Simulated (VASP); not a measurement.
# Ga16N17 (a cell with a defect) in VASP: single point with PBE

Aim: the single point of Ga16N17 (a cell with a defect) with PBE.

Everything below comes from runs of VASP 6.6.1. Logs are shortened: lines on timing, memory, paths and dates and some standing lists are left out, and cuts for length are marked.

## 1. The cell of the first run

The cell holds a defect, 33 atoms: a = 6.437 Å, b = 6.437 Å, c = 10.486 Å, α = 90.00°, β = 90.00°, γ = 120.00°.

## 2. Single point, PBE

The input, INCAR:

```
PREC     = Accurate       # precision mode
ENCUT    = 520            # plane-wave cutoff, eV
EDIFF    = 1E-6           # SCF threshold, eV
ISMEAR   = -1             # smearing method
SIGMA    = 0.01           # smearing width, eV
LREAL    = Auto         
LASPH    = T              # aspherical terms in the spheres
NELM     = 120            # most SCF steps
ALGO     = Normal         # electronic algorithm
ISIF     = 2              # what is computed and relaxed
LWAVE    = F              # write WAVECAR
LCHARG   = F              # write CHGCAR
GGA      = PE             # functional
NBANDS   = 168            # bands
NELECT   = 292.0        
GGA_COMPAT= F
```

The input, KPOINTS:

```
Automatic mesh
0
Gamma
  2 2 2
  0.5 0.5 0.5
```

The input, POSCAR:

```
Ga16N17
1.0
    6.4367497267      0.0000000000      0.0000000000
   -3.2183748633      5.5743887811      0.0000000000
    0.0000000000      0.0000000000     10.4862402773
Ga N
16 17
Direct
    0.3364144565      0.1740461834      0.2488339604
    0.1521643423      0.2953653810      0.5207827177
    0.3365575818      0.1595143175      0.7567663516
    0.1677654345      0.3366983697      0.9969929672
    0.3537801231      0.6946828052      0.2155985997
    0.1359110734      0.8382647330      0.5085306106
    0.3293375945      0.6578773173      0.7497267069
    0.1635873232      0.8375665147      0.9958511880
    0.8452875259      0.1762766874      0.2468625209
    0.6622778723      0.3256883473      0.5016512212
    0.8259110854      0.1579926287      0.7545212755
    0.6666455802      0.3348529092      1.0026681252
    0.8371953658      0.6689687684      0.2467257221
    0.6999580623      0.8384415263      0.5037603876
    0.8280971774      0.6551597417      0.7523918820
    0.6746175210      0.8395394591      0.9936966641
    0.3290786299      0.1605342638      0.4401963537
    0.1780712365      0.3485414715      0.1871772129
    0.3362597884      0.1703676046      0.9414686885
    0.1602790599      0.3165742334      0.7016300942
    0.2451763577      0.6180192827      0.4738149757
    0.1669615586      0.8445826598      0.1839919647
    0.3361419421      0.6719991243      0.9384393678
    0.1627774819      0.8287100320      0.6927179530
    0.8359166179      0.1656501365      0.4384092691
    0.6701354043      0.3359123474      0.1908647645
    0.8340223069      0.1717560481      0.9393535414
    0.6640079132      0.3253574784      0.6886991263
    0.8265350333      0.6536047884      0.4359496618
    0.6914070312      0.8499109305      0.1794634269
    0.8318376082      0.6643088602      0.9373741215
    0.6634972515      0.8253536955      0.6876346026
    0.4201563315      0.7141010691      0.3962142548
```

Potentials or basis: VASP PAW PBE potentials, release 64 (Ga_d, N).

On the command line:

```bash
cat potpaw_PBE.64/Ga_d/POTCAR potpaw_PBE.64/N/POTCAR > POTCAR
mpirun -np 1 vasp_std > vasp.out
```

OUTCAR:

```text
PREC = Accurate
   ENCUT = 520
   EDIFF = 1E-6
   ISMEAR = -1
   LREAL = Auto
   LASPH = T
   NELM = 120
   ISIF = 2
   GGA = PE
   NELECT = 292.0

 ion  position               nearest neighbor table
   1  0.336  0.174  0.249-  26 1.96  22 1.96  18 1.97  17 2.01
   2  0.152  0.295  0.521-  20 1.90  21 1.92  17 1.94  25 1.97   6 2.89
   3  0.337  0.160  0.757-  19 1.94  20 1.95  28 1.96  24 1.96
   4  0.168  0.337  0.997-  19 1.96  27 1.96  23 1.97  18 2.00
   5  0.354  0.695  0.216-  22 1.91  30 1.92  33 1.93  18 1.95
   6  0.136  0.838  0.509-  29 1.89  21 1.91  24 1.94  17 1.95  14 2.81   2 2.89
   7  0.329  0.658  0.750-  20 1.97  32 1.97  24 1.97  23 1.98
   8  0.164  0.838  0.996-  19 1.94  31 1.95  22 1.97  23 1.98
   9  0.845  0.176  0.247-  30 1.95  26 1.96  18 1.96  25 2.01
  10  0.662  0.326  0.502-  29 1.95  28 1.96  17 1.97  25 1.98
  11  0.826  0.158  0.755-  27 1.94  20 1.95  28 1.96  32 1.98
  12  0.667  0.335  0.003-  19 1.95  27 1.96  31 1.96  26 1.97
  13  0.837  0.669  0.247-  26 1.95  22 1.95  30 1.96  29 1.99
  14  0.700  0.838  0.504-  29 1.89  33 1.93  32 1.94  25 1.96   6 2.81
  15  0.828  0.655  0.752-  31 1.94  28 1.96  24 1.97  32 1.99
  16  0.675  0.840  0.994-  27 1.94  31 1.95  30 1.95  23 1.97
  17  0.329  0.161  0.440-   2 1.94   6 1.95  10 1.97   1 2.01
  18  0.178  0.349  0.187-   5 1.95   9 1.96   1 1.97   4 2.00
  19  0.336  0.170  0.941-   3 1.94   8 1.94  12 1.95   4 1.96
  20  0.160  0.317  0.702-   2 1.90  11 1.95   3 1.95   7 1.97
  21  0.245  0.618  0.474-  33 1.27   6 1.91   2 1.92
  22  0.167  0.845  0.184-   5 1.91  13 1.95   1 1.96   8 1.97
  23  0.336  0.672  0.938-   4 1.97  16 1.97   8 1.98   7 1.98
  24  0.163  0.829  0.693-   6 1.94   3 1.96  15 1.97   7 1.97
  25  0.836  0.166  0.438-  14 1.96   2 1.97  10 1.98   9 2.01
  26  0.670  0.336  0.191-  13 1.95   9 1.96   1 1.96  12 1.97
  27  0.834  0.172  0.939-  16 1.94  11 1.94   4 1.96  12 1.96
  28  0.664  0.325  0.689-  15 1.96   3 1.96  11 1.96  10 1.96
  29  0.827  0.654  0.436-  14 1.89   6 1.89  10 1.95  13 1.99
  30  0.691  0.850  0.179-   5 1.92  16 1.95   9 1.95  13 1.96
  31  0.832  0.664  0.937-  15 1.94  16 1.95   8 1.95  12 1.96
  32  0.663  0.825  0.688-  14 1.94   7 1.97  11 1.98  15 1.99
  33  0.420  0.714  0.396-  21 1.27  14 1.93   5 1.93

  LATTYP: Found a hexagonal cell.
 ALAT       =     6.4367497267
 C/A-ratio  =     1.6291203981

  Lattice vectors:

 A1 = (   6.4367497267,   0.0000000000,   0.0000000000)
 A2 = (  -3.2183748633,   5.5743887811,   0.0000000000)
 A3 = (   0.0000000000,   0.0000000000,  10.4862402773)

Analysis of symmetry for initial positions (statically):
=====================================================================
 Subroutine PRICEL returns:
 Original cell was already a primitive cell.

 Routine SETGRP: Setting up the symmetry group for a
 hexagonal supercell.

 Subroutine GETGRP returns: Found  1 space group operations
 (whereof  1 operations were pure point group operations)
 out of a pool of 24 trial point group operations.

The static configuration has the point symmetry C_1 .

Analysis of symmetry for dynamics (positions and initial velocities):
=====================================================================
 Subroutine PRICEL returns:
 Original cell was already a primitive cell.

 Routine SETGRP: Setting up the symmetry group for a
 hexagonal supercell.

 Subroutine GETGRP returns: Found  1 space group operations
 (whereof  1 operations were pure point group operations)
 out of a pool of 24 trial point group operations.

The dynamic configuration has the point symmetry C_1 .

 Subroutine INISYM returns: Found  1 space group operations
 (whereof  1 operations are pure point group operations),
 and found     1 'primitive' translations

----------------------------------------------------------------------------------------

                                     Primitive cell

  volume of cell :     376.2562

  direct lattice vectors                    reciprocal lattice vectors
     6.436749727  0.000000000  0.000000000     0.155357912  0.089695933  0.000000000
    -3.218374863  5.574388781  0.000000000     0.000000000  0.179391865  0.000000000
     0.000000000  0.000000000 10.486240277     0.000000000  0.000000000  0.095363064
[... 76 lines left out ...]

 KPOINTS: Automatic mesh

Automatic generation of k-mesh.
 Grid dimensions read from file:
 generate k-points for:    2    2    2

 Generating k-lattice:

  Cartesian coordinates                     Fractional coordinates (reciprocal lattice)
     0.077678956  0.044847966  0.000000000     0.500000000 -0.000000000  0.000000000
     0.000000000  0.089695933  0.000000000     0.000000000  0.500000000  0.000000000
     0.000000000  0.000000000  0.047681532     0.000000000  0.000000000  0.500000000

  Length of vectors
     0.089695933  0.089695933  0.047681532

  Shift w.r.t. Gamma in fractional coordinates (k-lattice)
     0.500000000  0.500000000  0.500000000

 Subroutine IBZKPT returns following result:
 ===========================================

 Found     12 irreducible k-points:

 Following reciprocal coordinates:
            Coordinates               Weight
  0.250000  0.250000  0.250000      2.000000
 -0.250000  0.500000  0.250000      2.000000
  0.500000  0.250000  0.250000      2.000000
 -0.250000 -0.250000  0.250000      2.000000
  0.250000  0.500000  0.250000      2.000000
  0.500000 -0.250000  0.250000      2.000000
 -0.250000  0.250000  0.250000      2.000000
 -0.250000  0.000000  0.250000      2.000000
  0.000000 -0.250000  0.250000      2.000000
  0.250000 -0.250000  0.250000      2.000000
  0.250000  0.000000  0.250000      2.000000
  0.000000  0.250000  0.250000      2.000000
   k-points           NKPTS =     12   k-points in BZ     NKDIM =     12   number of bands    NBANDS=    168
   number of dos      NEDOS =    301   number of ions     NIONS =     33
   total plane-waves  NPLWV = 184320
   dimension x,y,z NGX =    48 NGY =   48 NGZ =   80
   dimension x,y,z NGXF=    96 NGYF=   96 NGZF=  160
   ions per type =              16  17
   NGX,Y,Z   is equivalent  to a cutoff of  12.40, 12.40, 12.68 a.u.
   NGXF,Y,Z  is equivalent  to a cutoff of  24.79, 24.79, 25.37 a.u.
 SYSTEM =  unknown system
   PREC   = accura    normal or accurate (medium, high low for compatibility)
   ISTART =      0    job   : 0-new  1-cont  2-samecut
   ICHARG =      2    charge: 1-file 2-atom 10-const
   ISPIN  =      1    spin polarized calculation?
   LNONCOLLINEAR =      F non collinear calculations
   LSORBIT =      F    spin-orbit coupling
   LASPH  =      T    aspherical Exc in radial PAW
   ENCUT  =  520.0 eV  38.22 Ry    6.18 a.u.  11.97 11.97 19.50*2*pi/ulx,y,z
   NELM   =    120;   NELMIN=  2; NELMDL= -5     # of ELM steps
   EDIFF  = 0.1E-05   stopping-criterion for ELM
   LREAL  =      T    real-space projection
   EDIFFG = 0.1E-04   stopping-criterion for IOM
   NSW    =      0    number of steps for IOM
   IBRION =     -1    ionic relax: 0-MD 1-quasi-New 2-CG
   NFREE  =      0    steps in history (QN), initial steepest desc. (CG)
   ISIF   =      2    stress and relaxation
   ISYM   =      2    0-nonsym 1-usesym 2-fastsym
   POTIM  = 0.5000    time-step for ionic-motion
   TEBEG  =    0.0;   TEEND  =   0.0 temperature during run
   PSTRESS=    0.0 pullay stress
   NELECT =     292.0000    total number of electrons
   NUPDOWN=      -1.0000    fix difference up-down
   EMIN   =  10.00;   EMAX   =-10.00  energy-range for DOS
   EFERMI =   0.00;   METHOD = LEGACY
   ISMEAR =    -1;   SIGMA  =   0.01  broadening in eV -4-tet -1-fermi 0-gaus
   EFERMI_NEDOS =   21; number of points for ismear=-14 and -15
   IALGO  =     38    algorithm
   IMIX   =      4    mixing-type and parameters
     AMIX     =   0.40;   BMIX     =  1.00
     AMIX_MAG =   1.60;   BMIX_MAG =  1.00
  volume/ion in A,a.u.               =      11.40        76.94
  Fermi-wavevector in a.u.,A,eV,Ry     =   1.504439  2.842977 30.794561  2.263336
  Thomas-Fermi vector in A             =   2.615418
   LORBIT       =      0    0 simple, 1 ext, 2 COOP (PROOUT), +10 PAW based schemes
   GGA     = PE    functional components
   LHFCALC =     F    Hartree Fock is set to
   AEXX    =    0.0000 exact exchange contribution
   IVDW    =     0    specifies the selected vdW correction
   LEPSILON=     F    determine dielectric tensor
   LRPA    =     F    only Hartree local field effects (RPA)
 non-spin polarized calculation
  energy-cutoff  :      520.00
  volume of cell :      376.26
 maximum number of plane-waves:     10144
   NGX = 23   NGY = 23   NGZ = 39

 number of electron     292.0000057 magnetization

 Free energy of the ion-electron system (eV)
  ---------------------------------------------------
  ext. energy  EPLUGINS =         0.00000000
  ---------------------------------------------------
  free energy    TOTEN  =      -204.39603879 eV

  energy without entropy =     -204.39541897  energy(sigma->0) =     -204.39572888

 E-fermi :   6.0820     XC(G=0): -11.5786

 val. band max:        6.0437458801   @ k =   0.2500  -0.2500   0.2500
 cond. band min:       6.1216961654   @ k =   0.5000  -0.2500   0.2500
 fundamental gap:      0.0779502852
 Fermi energy:         6.0820327258

 k-point     1 :       0.2500    0.2500    0.2500
  band No.  band energies     occupation
      1     -15.3973      2.00000
      2     -10.3656      2.00000
      3     -10.1980      2.00000
      4     -10.0578      2.00000
      5      -9.9681      2.00000
      6      -9.8869      2.00000
[... 1921 lines left out ...]
    157      10.4538      0.00000
    158      10.6905      0.00000
 [bands above 158 left out]

------------------------ aborting loop because EDIFF is reached ----------------------------------------

  FORCE on cell =-STRESS in cart. coord.  units (eV):
  Direction    XX          YY          ZZ          XY          YZ          ZX
  --------------------------------------------------------------------------------------
  -------------------------------------------------------------------------------------
  Total        8.3088632      0.0821338      4.7641605      0.5403394     -3.4251140     -1.5003817
  in kB       35.3808701      0.3497428     20.2867877      2.3008775    -14.5848487     -6.3889378
  external PRESSURE =      18.6724669 kB  Pullay stress =       0.0000000 kB

 VOLUME and BASIS-vectors are now :
 -----------------------------------------------------------------------------
  energy-cutoff  :      520.00
  volume of cell :      376.26
      direct lattice vectors                 reciprocal lattice vectors
     6.436749727  0.000000000  0.000000000     0.155357912  0.089695933  0.000000000
    -3.218374863  5.574388781  0.000000000     0.000000000  0.179391865  0.000000000
     0.000000000  0.000000000 10.486240277     0.000000000  0.000000000  0.095363064

 POSITION                                       TOTAL-FORCE (eV/Angst)
 -----------------------------------------------------------------------------------
      1.60527      0.97020      2.60933        -0.080469      0.122824      0.072330
      0.02885      1.64648      5.46105        -0.315684     -0.249800     -0.258761
      1.65296      0.88919      7.93563        -0.038259      0.022870      0.074140
     -0.00376      1.87689     10.45471         0.066761     -0.047013      0.105476
      0.04144      3.87243      2.26082         0.109845     -0.279059     -0.051765
     -1.82302      4.67281      5.33257         0.184402      0.219110      0.298133
[... 25 lines left out ...]
      1.61447      4.60084      7.21070         0.003210     -0.079162     -0.080385
      0.40620      3.98068      4.15480        -0.040962      0.025556      0.187169
 -----------------------------------------------------------------------------------
    total drift:                                0.001418      0.006863     -0.004517

  FREE ENERGIE OF THE ION-ELECTRON SYSTEM (eV)
  ---------------------------------------------------
  free  energy   TOTEN  =      -204.3960387870 eV

  energy  without entropy=     -204.3954189745  energy(sigma->0) =     -204.39572888
```

Wall time 30 min (1 thread of Intel Xeon Platinum 8375C at 2.90GHz (Ice Lake), shared host); peak memory 0.72 GiB.

What came out:

| Quantity | Value |
| --- | --- |
| Free energy | -204.3960 eV |
| Largest force | 0.572 eV/Å |

Forces in eV/Å, atoms in the order of the input:
```
Ga  -0.080  0.123  0.072
Ga  -0.316 -0.250 -0.259
Ga  -0.038  0.023  0.074
Ga   0.067 -0.047  0.105
Ga   0.110 -0.279 -0.052
Ga   0.184  0.219  0.298
Ga  -0.053  0.081  0.054
Ga   0.062 -0.011  0.012
Ga   0.001  0.073  0.193
Ga   0.229 -0.249  0.048
Ga  -0.074  0.040  0.009
Ga   0.039 -0.031  0.047
Ga  -0.102 -0.006 -0.034
Ga  -0.206  0.529  0.074
Ga  -0.046  0.054  0.076
Ga   0.065 -0.027  0.078
N   -0.037 -0.047 -0.045
N   -0.011 -0.010 -0.113
N    0.016 -0.023 -0.039
N    0.070  0.071 -0.048
N    0.053  0.006 -0.207
N    0.015 -0.003  0.018
N   -0.015 -0.003 -0.031
N   -0.083  0.012  0.021
N    0.147 -0.128  0.105
N    0.001  0.008 -0.022
N    0.001 -0.009 -0.077
N   -0.010  0.015 -0.074
N    0.025 -0.041 -0.178
N   -0.001 -0.042 -0.153
N    0.027  0.005 -0.062
N    0.003 -0.079 -0.080
N   -0.041  0.026  0.187
```

Levels at points of the mesh, in eV from the Fermi level:
```
           k point  band 144  band 145  band 146  band 147  band 148  band 149
(0.25, 0.25, 0.25)     -1.58     -1.49     -0.07      0.44      2.82      3.49
```

Caveat: the k points lie up to 0.56 Å⁻¹ apart; the cell carries a net charge on a neutralising background, which shifts energy and pressure; the cell is charged against a uniform background, so pressure and absolute levels hang on convention.
